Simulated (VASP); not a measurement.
# RuS2 (Laurite): convergence with the k-mesh and plane-wave cutoff, part 3 of 4

A convergence test on RuS2 (Laurite): the k-mesh and plane-wave cutoff. The series runs use r2SCAN. The start is a cell from a database of measured crystal structures.

VASP 6.6.1; r2SCAN; plane waves and PAW (Ru_pv, S).

Still holding for the runs below: Spin-orbit coupling is off here; it would split degenerate levels.

So far. Step 8 (K-mesh: 7 7 7): Against the run before the energy moves by +0.01 meV an atom while the pressure stays within 0.01 GPa, after 14 cycles in 72 s. Step 10 (Plane-wave cutoff: ENCUT = 160): The series starts at -13.6549 eV an atom and -158.71 GPa, after 14 cycles in 14 s.

## (11) Plane-wave cutoff: ENCUT = 190

File INCAR:

```
SYSTEM = RuS2
PREC = Accurate
ENCUT = 190
EDIFF = 1E-06
NELM = 100
ISMEAR = -1
SIGMA = 0.05
LREAL = .FALSE.
ALGO = Normal
METAGGA = R2SCAN
LASPH = .TRUE.
NBANDS = 64
LORBIT = 11
LWAVE = .FALSE.
LCHARG = .FALSE.
KPAR = 8
ISIF = 2
```

File POSCAR:

```
RuS2
1.0
    5.6106000000      0.0000000000      0.0000000000
    0.0000000000      5.6106000000      0.0000000000
    0.0000000000      0.0000000000      5.6106000000
Ru S
4 8
Direct
    0.0000000000      0.0000000000      0.0000000000
    0.5000000000      0.0000000000      0.5000000000
    0.5000000000      0.5000000000      0.0000000000
    0.0000000000      0.5000000000      0.5000000000
    0.3883100000      0.3883100000      0.3883100000
    0.1116900000      0.6116900000      0.8883100000
    0.8883100000      0.1116900000      0.6116900000
    0.6116900000      0.8883100000      0.1116900000
    0.6116900000      0.6116900000      0.6116900000
    0.8883100000      0.3883100000      0.1116900000
    0.1116900000      0.8883100000      0.3883100000
    0.3883100000      0.1116900000      0.8883100000
```

File KPOINTS:

```
Automatic mesh
0
Gamma
4 4 4
0 0 0
```

PAW data sets: Ru_pv and S (PBE family, release 64).

Run with:

```bash
mpirun -np 8 vasp_std
```

Output:

```text
[... set-up lines as in an earlier step ...]
 entering main loop
       N       E                     dE             d eps       ncg     rms          rms(c)
DAV:   1     0.387238559664E+03    0.38724E+03   -0.34037E+04  1728   0.754E+02
DAV:   2    -0.171903356532E+03   -0.55914E+03   -0.53959E+03  1720   0.269E+02
DAV:   3    -0.203178176402E+03   -0.31275E+02   -0.30838E+02  1680   0.595E+01
DAV:   4    -0.203799207465E+03   -0.62103E+00   -0.61792E+00  1576   0.832E+00
[...]
DAV:  12    -0.171849801492E+03   -0.23768E-04   -0.12772E-04  1552   0.532E-02    0.286E-02
DAV:  13    -0.171849799225E+03    0.22668E-05   -0.16412E-05  1632   0.134E-02    0.218E-02
DAV:  14    -0.171849799616E+03   -0.39110E-06   -0.22311E-06   856   0.621E-03
   1 F= -.17184980E+03 E0= -.17184980E+03  d E =-.808690E-05
```

The job ended after 21 s (8 MPI ranks of AMD EPYC 9R45, shared host; peak memory 1.2 GiB; 2.2 min of CPU time).

OUTCAR, selected parts (step 11):

```text
  Total      -56.8000859    -56.8000859    -56.8000859     -0.0000000     -0.0000000      0.0000000
  in kB     -515.2661974   -515.2661974   -515.2661974     -0.0000000     -0.0000000      0.0000000
  external PRESSURE =    -515.2661974 kB  Pullay stress =       0.0000000 kB

 POSITION                                       TOTAL-FORCE (eV/Angst)
 -----------------------------------------------------------------------------------
      0.00000      0.00000      0.00000        -0.000000      0.000000     -0.000000
      2.80530      0.00000      2.80530        -0.000000      0.000000     -0.000000
      2.80530      2.80530      0.00000        -0.000000      0.000000     -0.000000
      0.00000      2.80530      2.80530        -0.000000      0.000000     -0.000000
      2.17865      2.17865      2.17865        -0.009704     -0.009704     -0.009704
      0.62665      3.43195      4.98395         0.009704      0.009704     -0.009704
      4.98395      0.62665      3.43195        -0.009704      0.009704      0.009704
      3.43195      4.98395      0.62665         0.009704     -0.009704      0.009704
      3.43195      3.43195      3.43195         0.009704      0.009704      0.009704
      4.98395      2.17865      0.62665        -0.009704     -0.009704      0.009704
      0.62665      4.98395      2.17865         0.009704     -0.009704     -0.009704
      2.17865      0.62665      4.98395        -0.009704      0.009704     -0.009704
 -----------------------------------------------------------------------------------
    total drift:                                0.000000      0.000000      0.000000

  FREE ENERGIE OF THE ION-ELECTRON SYSTEM (eV)
  ---------------------------------------------------
  free  energy   TOTEN  =      -171.8497996164 eV

  energy  without entropy=     -171.8497915295  energy(sigma->0) =     -171.84979557

[... 1 part as in an earlier step ...]

[... 2 further parts left out ...]
[key lines of the parts left out:]
E-fermi :   9.3768
```

Against the run before the energy moves by -665.91 meV an atom and the pressure by +107.18 GPa, after 14 cycles in 21 s.

## (12) Plane-wave cutoff: ENCUT = 230

INCAR: that of step 11 with these lines changed.

```diff
@@ -2,3 +2,3 @@
 PREC = Accurate
-ENCUT = 190
+ENCUT = 230
 EDIFF = 1E-06
```

POSCAR is that of step 11.

KPOINTS is that of step 11.

Run with:

```bash
mpirun -np 8 vasp_std
```

Output:

```text
[... set-up lines as in an earlier step ...]
 entering main loop
       N       E                     dE             d eps       ncg     rms          rms(c)
DAV:   1     0.482224269138E+03    0.48222E+03   -0.37730E+04  1680   0.874E+02
DAV:   2    -0.162827068518E+03   -0.64505E+03   -0.62234E+03  1664   0.303E+02
DAV:   3    -0.203265949038E+03   -0.40439E+02   -0.39610E+02  1696   0.706E+01
DAV:   4    -0.204236705686E+03   -0.97076E+00   -0.96726E+00  1624   0.109E+01
[...]
DAV:  12    -0.173607194703E+03   -0.23215E-04   -0.26833E-04  1536   0.874E-02    0.287E-02
DAV:  13    -0.173607198703E+03   -0.40000E-05   -0.20699E-05  1640   0.170E-02    0.259E-02
DAV:  14    -0.173607199466E+03   -0.76257E-06   -0.48381E-06  1288   0.980E-03
   1 F= -.17360720E+03 E0= -.17360719E+03  d E =-.118855E-04
```

Elapsed: 22 s, on 8 MPI ranks; peak memory 1.3 GiB; 2.2 min of CPU time.

OUTCAR, selected parts (step 12):

```text
  Total       -8.8581505     -8.8581505     -8.8581505     -0.0000000      0.0000000      0.0000000
  in kB      -80.3573703    -80.3573703    -80.3573703     -0.0000000      0.0000000      0.0000000
  external PRESSURE =     -80.3573703 kB  Pullay stress =       0.0000000 kB

 POSITION                                       TOTAL-FORCE (eV/Angst)
 -----------------------------------------------------------------------------------
      0.00000      0.00000      0.00000        -0.000000     -0.000000     -0.000000
      2.80530      0.00000      2.80530        -0.000000     -0.000000     -0.000000
      2.80530      2.80530      0.00000        -0.000000     -0.000000     -0.000000
      0.00000      2.80530      2.80530        -0.000000     -0.000000     -0.000000
      2.17865      2.17865      2.17865        -0.031649     -0.031649     -0.031649
      0.62665      3.43195      4.98395         0.031649      0.031649     -0.031649
      4.98395      0.62665      3.43195        -0.031649      0.031649      0.031649
      3.43195      4.98395      0.62665         0.031649     -0.031649      0.031649
      3.43195      3.43195      3.43195         0.031649      0.031649      0.031649
      4.98395      2.17865      0.62665        -0.031649     -0.031649      0.031649
      0.62665      4.98395      2.17865         0.031649     -0.031649     -0.031649
      2.17865      0.62665      4.98395        -0.031649      0.031649     -0.031649
 -----------------------------------------------------------------------------------
    total drift:                                0.000000      0.000000      0.000000

  FREE ENERGIE OF THE ION-ELECTRON SYSTEM (eV)
  ---------------------------------------------------
  free  energy   TOTEN  =      -173.6071994656 eV

  energy  without entropy=     -173.6071875802  energy(sigma->0) =     -173.60719352

[... 1 part as in an earlier step ...]

[... 2 further parts left out ...]
[key lines of the parts left out:]
E-fermi :   9.3792
```

Against the run before the energy moves by -146.45 meV an atom and the pressure by +43.49 GPa, after 14 cycles in 22 s.

## (13) Plane-wave cutoff: ENCUT = 260

INCAR: that of step 12 with these lines changed.

```diff
@@ -2,3 +2,3 @@
 PREC = Accurate
-ENCUT = 230
+ENCUT = 260
 EDIFF = 1E-06
```

POSCAR is that of step 12.

KPOINTS is that of step 12.

Run with:

```bash
mpirun -np 8 vasp_std
```

Output:

```text
[... set-up lines as in an earlier step ...]
 entering main loop
       N       E                     dE             d eps       ncg     rms          rms(c)
DAV:   1     0.553185025089E+03    0.55319E+03   -0.40068E+04  1664   0.961E+02
DAV:   2    -0.159532931206E+03   -0.71272E+03   -0.68691E+03  1648   0.325E+02
DAV:   3    -0.203555437611E+03   -0.44023E+02   -0.43206E+02  1680   0.770E+01
DAV:   4    -0.204586425135E+03   -0.10310E+01   -0.10250E+01  1632   0.118E+01
[...]
DAV:  12    -0.174093420017E+03   -0.33348E-04   -0.23704E-04  1552   0.809E-02    0.332E-02
DAV:  13    -0.174093421974E+03   -0.19574E-05   -0.19122E-05  1608   0.169E-02    0.289E-02
DAV:  14    -0.174093422117E+03   -0.14267E-06   -0.54732E-06  1328   0.109E-02
   1 F= -.17409342E+03 E0= -.17409342E+03  d E =-.139696E-04
```

The job ended after 25 s (8 MPI ranks; peak memory 1.4 GiB; 2.6 min of CPU time).

From OUTCAR (step 13):

```text
  Total       -0.1555741     -0.1555741     -0.1555741     -0.0000000      0.0000000      0.0000000
  in kB       -1.4113018     -1.4113018     -1.4113018     -0.0000000      0.0000000      0.0000000
  external PRESSURE =      -1.4113018 kB  Pullay stress =       0.0000000 kB

 POSITION                                       TOTAL-FORCE (eV/Angst)
 -----------------------------------------------------------------------------------
      0.00000      0.00000      0.00000         0.000000      0.000000      0.000000
      2.80530      0.00000      2.80530         0.000000      0.000000      0.000000
      2.80530      2.80530      0.00000         0.000000      0.000000      0.000000
      0.00000      2.80530      2.80530         0.000000      0.000000      0.000000
      2.17865      2.17865      2.17865        -0.033252     -0.033252     -0.033252
      0.62665      3.43195      4.98395         0.033252      0.033252     -0.033252
      4.98395      0.62665      3.43195        -0.033252      0.033252      0.033252
      3.43195      4.98395      0.62665         0.033252     -0.033252      0.033252
      3.43195      3.43195      3.43195         0.033252      0.033252      0.033252
      4.98395      2.17865      0.62665        -0.033252     -0.033252      0.033252
      0.62665      4.98395      2.17865         0.033252     -0.033252     -0.033252
      2.17865      0.62665      4.98395        -0.033252      0.033252     -0.033252
 -----------------------------------------------------------------------------------
    total drift:                                0.000000      0.000000     -0.000000

  FREE ENERGIE OF THE ION-ELECTRON SYSTEM (eV)
  ---------------------------------------------------
  free  energy   TOTEN  =      -174.0934221167 eV

  energy  without entropy=     -174.0934081471  energy(sigma->0) =     -174.09341513

[... 1 part as in an earlier step ...]

[... 2 further parts left out ...]
[key lines of the parts left out:]
E-fermi :   9.3689
```

Against the run before the energy moves by -40.52 meV an atom and the pressure by +7.89 GPa, after 14 cycles in 25 s.

## (14) Plane-wave cutoff: ENCUT = 300

INCAR: that of step 13 with these lines changed.

```diff
@@ -2,3 +2,3 @@
 PREC = Accurate
-ENCUT = 260
+ENCUT = 300
 EDIFF = 1E-06
```

POSCAR is that of step 13.

KPOINTS is that of step 13.

Run with:

```bash
mpirun -np 8 vasp_std
```

Output:

```text
[... set-up lines as in an earlier step ...]
 entering main loop
       N       E                     dE             d eps       ncg     rms          rms(c)
DAV:   1     0.613986358619E+03    0.61399E+03   -0.43143E+04  1664   0.107E+03
DAV:   2    -0.152280181710E+03   -0.76627E+03   -0.73762E+03  1640   0.341E+02
DAV:   3    -0.203397831006E+03   -0.51118E+02   -0.50123E+02  1688   0.830E+01
DAV:   4    -0.204722770911E+03   -0.13249E+01   -0.13165E+01  1656   0.135E+01
[...]
DAV:  12    -0.174191906363E+03   -0.31400E-04   -0.25976E-04  1544   0.868E-02    0.337E-02
DAV:  13    -0.174191908406E+03   -0.20432E-05   -0.22110E-05  1640   0.183E-02    0.283E-02
DAV:  14    -0.174191907929E+03    0.47728E-06   -0.59576E-06  1320   0.116E-02
   1 F= -.17419191E+03 E0= -.17419190E+03  d E =-.138739E-04
```

The job ended after 27 s (8 MPI ranks; peak memory 1.5 GiB).

Parts of OUTCAR (step 14):

```text
  Total        1.6040953      1.6040953      1.6040953      0.0000000      0.0000000     -0.0000000
  in kB       14.5516692     14.5516692     14.5516692      0.0000000      0.0000000     -0.0000000
  external PRESSURE =      14.5516692 kB  Pullay stress =       0.0000000 kB

 POSITION                                       TOTAL-FORCE (eV/Angst)
 -----------------------------------------------------------------------------------
      0.00000      0.00000      0.00000         0.000000      0.000000      0.000000
      2.80530      0.00000      2.80530         0.000000      0.000000      0.000000
      2.80530      2.80530      0.00000         0.000000      0.000000      0.000000
      0.00000      2.80530      2.80530         0.000000      0.000000      0.000000
      2.17865      2.17865      2.17865        -0.025018     -0.025018     -0.025018
      0.62665      3.43195      4.98395         0.025018      0.025018     -0.025018
      4.98395      0.62665      3.43195        -0.025018      0.025018      0.025018
      3.43195      4.98395      0.62665         0.025018     -0.025018      0.025018
      3.43195      3.43195      3.43195         0.025018      0.025018      0.025018
      4.98395      2.17865      0.62665        -0.025018     -0.025018      0.025018
      0.62665      4.98395      2.17865         0.025018     -0.025018     -0.025018
      2.17865      0.62665      4.98395        -0.025018      0.025018     -0.025018
 -----------------------------------------------------------------------------------
    total drift:                                0.000000     -0.000000     -0.000000

  FREE ENERGIE OF THE ION-ELECTRON SYSTEM (eV)
  ---------------------------------------------------
  free  energy   TOTEN  =      -174.1919079291 eV

  energy  without entropy=     -174.1918940552  energy(sigma->0) =     -174.19190099

[... 1 part as in an earlier step ...]

[... 2 further parts left out ...]
[key lines of the parts left out:]
E-fermi :   9.3631
```

Against the run before the energy moves by -8.21 meV an atom and the pressure by +1.60 GPa, after 14 cycles in 27 s.

## (15) Plane-wave cutoff: ENCUT = 340

INCAR: that of step 14 with these lines changed.

```diff
@@ -2,3 +2,3 @@
 PREC = Accurate
-ENCUT = 300
+ENCUT = 340
 EDIFF = 1E-06
```

POSCAR is that of step 14.

KPOINTS is that of step 14.

Run with:

```bash
mpirun -np 8 vasp_std
```

Output:

```text
[... set-up lines as in an earlier step ...]
 entering main loop
       N       E                     dE             d eps       ncg     rms          rms(c)
DAV:   1     0.675353265244E+03    0.67535E+03   -0.46226E+04  1640   0.118E+03
DAV:   2    -0.149368921541E+03   -0.82472E+03   -0.79742E+03  1616   0.361E+02
DAV:   3    -0.203376384523E+03   -0.54007E+02   -0.52855E+02  1712   0.866E+01
DAV:   4    -0.204752433462E+03   -0.13760E+01   -0.13662E+01  1624   0.140E+01
[...]
DAV:  12    -0.174186515803E+03   -0.33851E-04   -0.25647E-04  1536   0.853E-02    0.337E-02
DAV:  13    -0.174186518065E+03   -0.22618E-05   -0.22378E-05  1656   0.185E-02    0.276E-02
DAV:  14    -0.174186517541E+03    0.52354E-06   -0.59310E-06  1328   0.116E-02
   1 F= -.17418652E+03 E0= -.17418651E+03  d E =-.134791E-04
```

It took 40 s on 8 MPI ranks; peak memory 1.9 GiB; 4.2 min of CPU time.

From OUTCAR (step 15):

```text
  Total        1.5842319      1.5842319      1.5842319     -0.0000000      0.0000000      0.0000000
  in kB       14.3714769     14.3714769     14.3714769     -0.0000000      0.0000000      0.0000000
  external PRESSURE =      14.3714769 kB  Pullay stress =       0.0000000 kB

 POSITION                                       TOTAL-FORCE (eV/Angst)
 -----------------------------------------------------------------------------------
      0.00000      0.00000      0.00000         0.000000      0.000000      0.000000
      2.80530      0.00000      2.80530         0.000000      0.000000      0.000000
      2.80530      2.80530      0.00000         0.000000      0.000000      0.000000
      0.00000      2.80530      2.80530         0.000000      0.000000      0.000000
      2.17865      2.17865      2.17865        -0.016297     -0.016297     -0.016297
      0.62665      3.43195      4.98395         0.016297      0.016297     -0.016297
      4.98395      0.62665      3.43195        -0.016297      0.016297      0.016297
      3.43195      4.98395      0.62665         0.016297     -0.016297      0.016297
      3.43195      3.43195      3.43195         0.016297      0.016297      0.016297
      4.98395      2.17865      0.62665        -0.016297     -0.016297      0.016297
      0.62665      4.98395      2.17865         0.016297     -0.016297     -0.016297
      2.17865      0.62665      4.98395        -0.016297      0.016297     -0.016297
 -----------------------------------------------------------------------------------
    total drift:                                0.000000      0.000000      0.000000

  FREE ENERGIE OF THE ION-ELECTRON SYSTEM (eV)
  ---------------------------------------------------
  free  energy   TOTEN  =      -174.1865175412 eV

  energy  without entropy=     -174.1865040621  energy(sigma->0) =     -174.18651080

[... 1 part as in an earlier step ...]

[... 2 further parts left out ...]
[key lines of the parts left out:]
E-fermi :   9.3602
```

Against the run before the energy moves by +0.45 meV an atom and the pressure by -0.02 GPa, after 14 cycles in 40 s.

## (16) Plane-wave cutoff: ENCUT = 410

INCAR: that of step 15 with these lines changed.

```diff
@@ -2,3 +2,3 @@
 PREC = Accurate
-ENCUT = 340
+ENCUT = 410
 EDIFF = 1E-06
```

POSCAR is that of step 15.

KPOINTS is that of step 15.

Run with:

```bash
mpirun -np 8 vasp_std
```

Output:

```text
[... set-up lines as in an earlier step ...]
 entering main loop
       N       E                     dE             d eps       ncg     rms          rms(c)
DAV:   1     0.774780947627E+03    0.77478E+03   -0.50868E+04  1592   0.136E+03
DAV:   2    -0.139640856498E+03   -0.91442E+03   -0.88069E+03  1544   0.391E+02
DAV:   3    -0.202953404480E+03   -0.63313E+02   -0.61753E+02  1728   0.945E+01
DAV:   4    -0.204741467524E+03   -0.17881E+01   -0.17758E+01  1632   0.158E+01
[...]
DAV:  12    -0.174187890008E+03   -0.29338E-04   -0.26207E-04  1544   0.879E-02    0.321E-02
DAV:  13    -0.174187892774E+03   -0.27664E-05   -0.22839E-05  1656   0.192E-02    0.262E-02
DAV:  14    -0.174187892080E+03    0.69404E-06   -0.56811E-06  1304   0.115E-02
   1 F= -.17418789E+03 E0= -.17418789E+03  d E =-.133043E-04
```

Run time: 52 s. Hardware: 8 MPI ranks; peak memory 2.3 GiB.

Parts of OUTCAR (step 16):

```text
  Total        1.9669065      1.9669065      1.9669065      0.0000000     -0.0000000     -0.0000000
  in kB       17.8429379     17.8429379     17.8429379      0.0000000     -0.0000000     -0.0000000
  external PRESSURE =      17.8429379 kB  Pullay stress =       0.0000000 kB

 POSITION                                       TOTAL-FORCE (eV/Angst)
 -----------------------------------------------------------------------------------
      0.00000      0.00000      0.00000         0.000000      0.000000     -0.000000
      2.80530      0.00000      2.80530         0.000000      0.000000     -0.000000
      2.80530      2.80530      0.00000         0.000000      0.000000     -0.000000
      0.00000      2.80530      2.80530         0.000000      0.000000     -0.000000
      2.17865      2.17865      2.17865        -0.013885     -0.013885     -0.013885
      0.62665      3.43195      4.98395         0.013885      0.013885     -0.013885
      4.98395      0.62665      3.43195        -0.013885      0.013885      0.013885
      3.43195      4.98395      0.62665         0.013885     -0.013885      0.013885
      3.43195      3.43195      3.43195         0.013885      0.013885      0.013885
      4.98395      2.17865      0.62665        -0.013885     -0.013885      0.013885
      0.62665      4.98395      2.17865         0.013885     -0.013885     -0.013885
      2.17865      0.62665      4.98395        -0.013885      0.013885     -0.013885
 -----------------------------------------------------------------------------------
    total drift:                               -0.000000      0.000000     -0.000000

  FREE ENERGIE OF THE ION-ELECTRON SYSTEM (eV)
  ---------------------------------------------------
  free  energy   TOTEN  =      -174.1878920803 eV

  energy  without entropy=     -174.1878787760  energy(sigma->0) =     -174.18788543

[... 1 part as in an earlier step ...]

[... 2 further parts left out ...]
[key lines of the parts left out:]
E-fermi :   9.3582
```

Against the run before the energy moves by -0.11 meV an atom and the pressure by +0.35 GPa, after 14 cycles in 52 s.

(Continued in part 4 of 4.)

[Lines on the potential files, build, host, timing and source positions are cut from VASP's logs without a mark.]

[Logs are printed without paths, hosts, clocks, repeated set-up lines and the standing remarks that a program may print on its own settings, such as how far it seeks lower states.]

[Hosts, paths, dates, database ids (printed as entryN), source tags and the programs' standing remarks are cut or masked in the printed files.]

[A measured line is paired with the nearest computed mode of its activity, which favours agreement.]

[In band tables of VASP the shares of atoms and orbitals are scaled to a sum of 1 inside the atoms' spheres.]
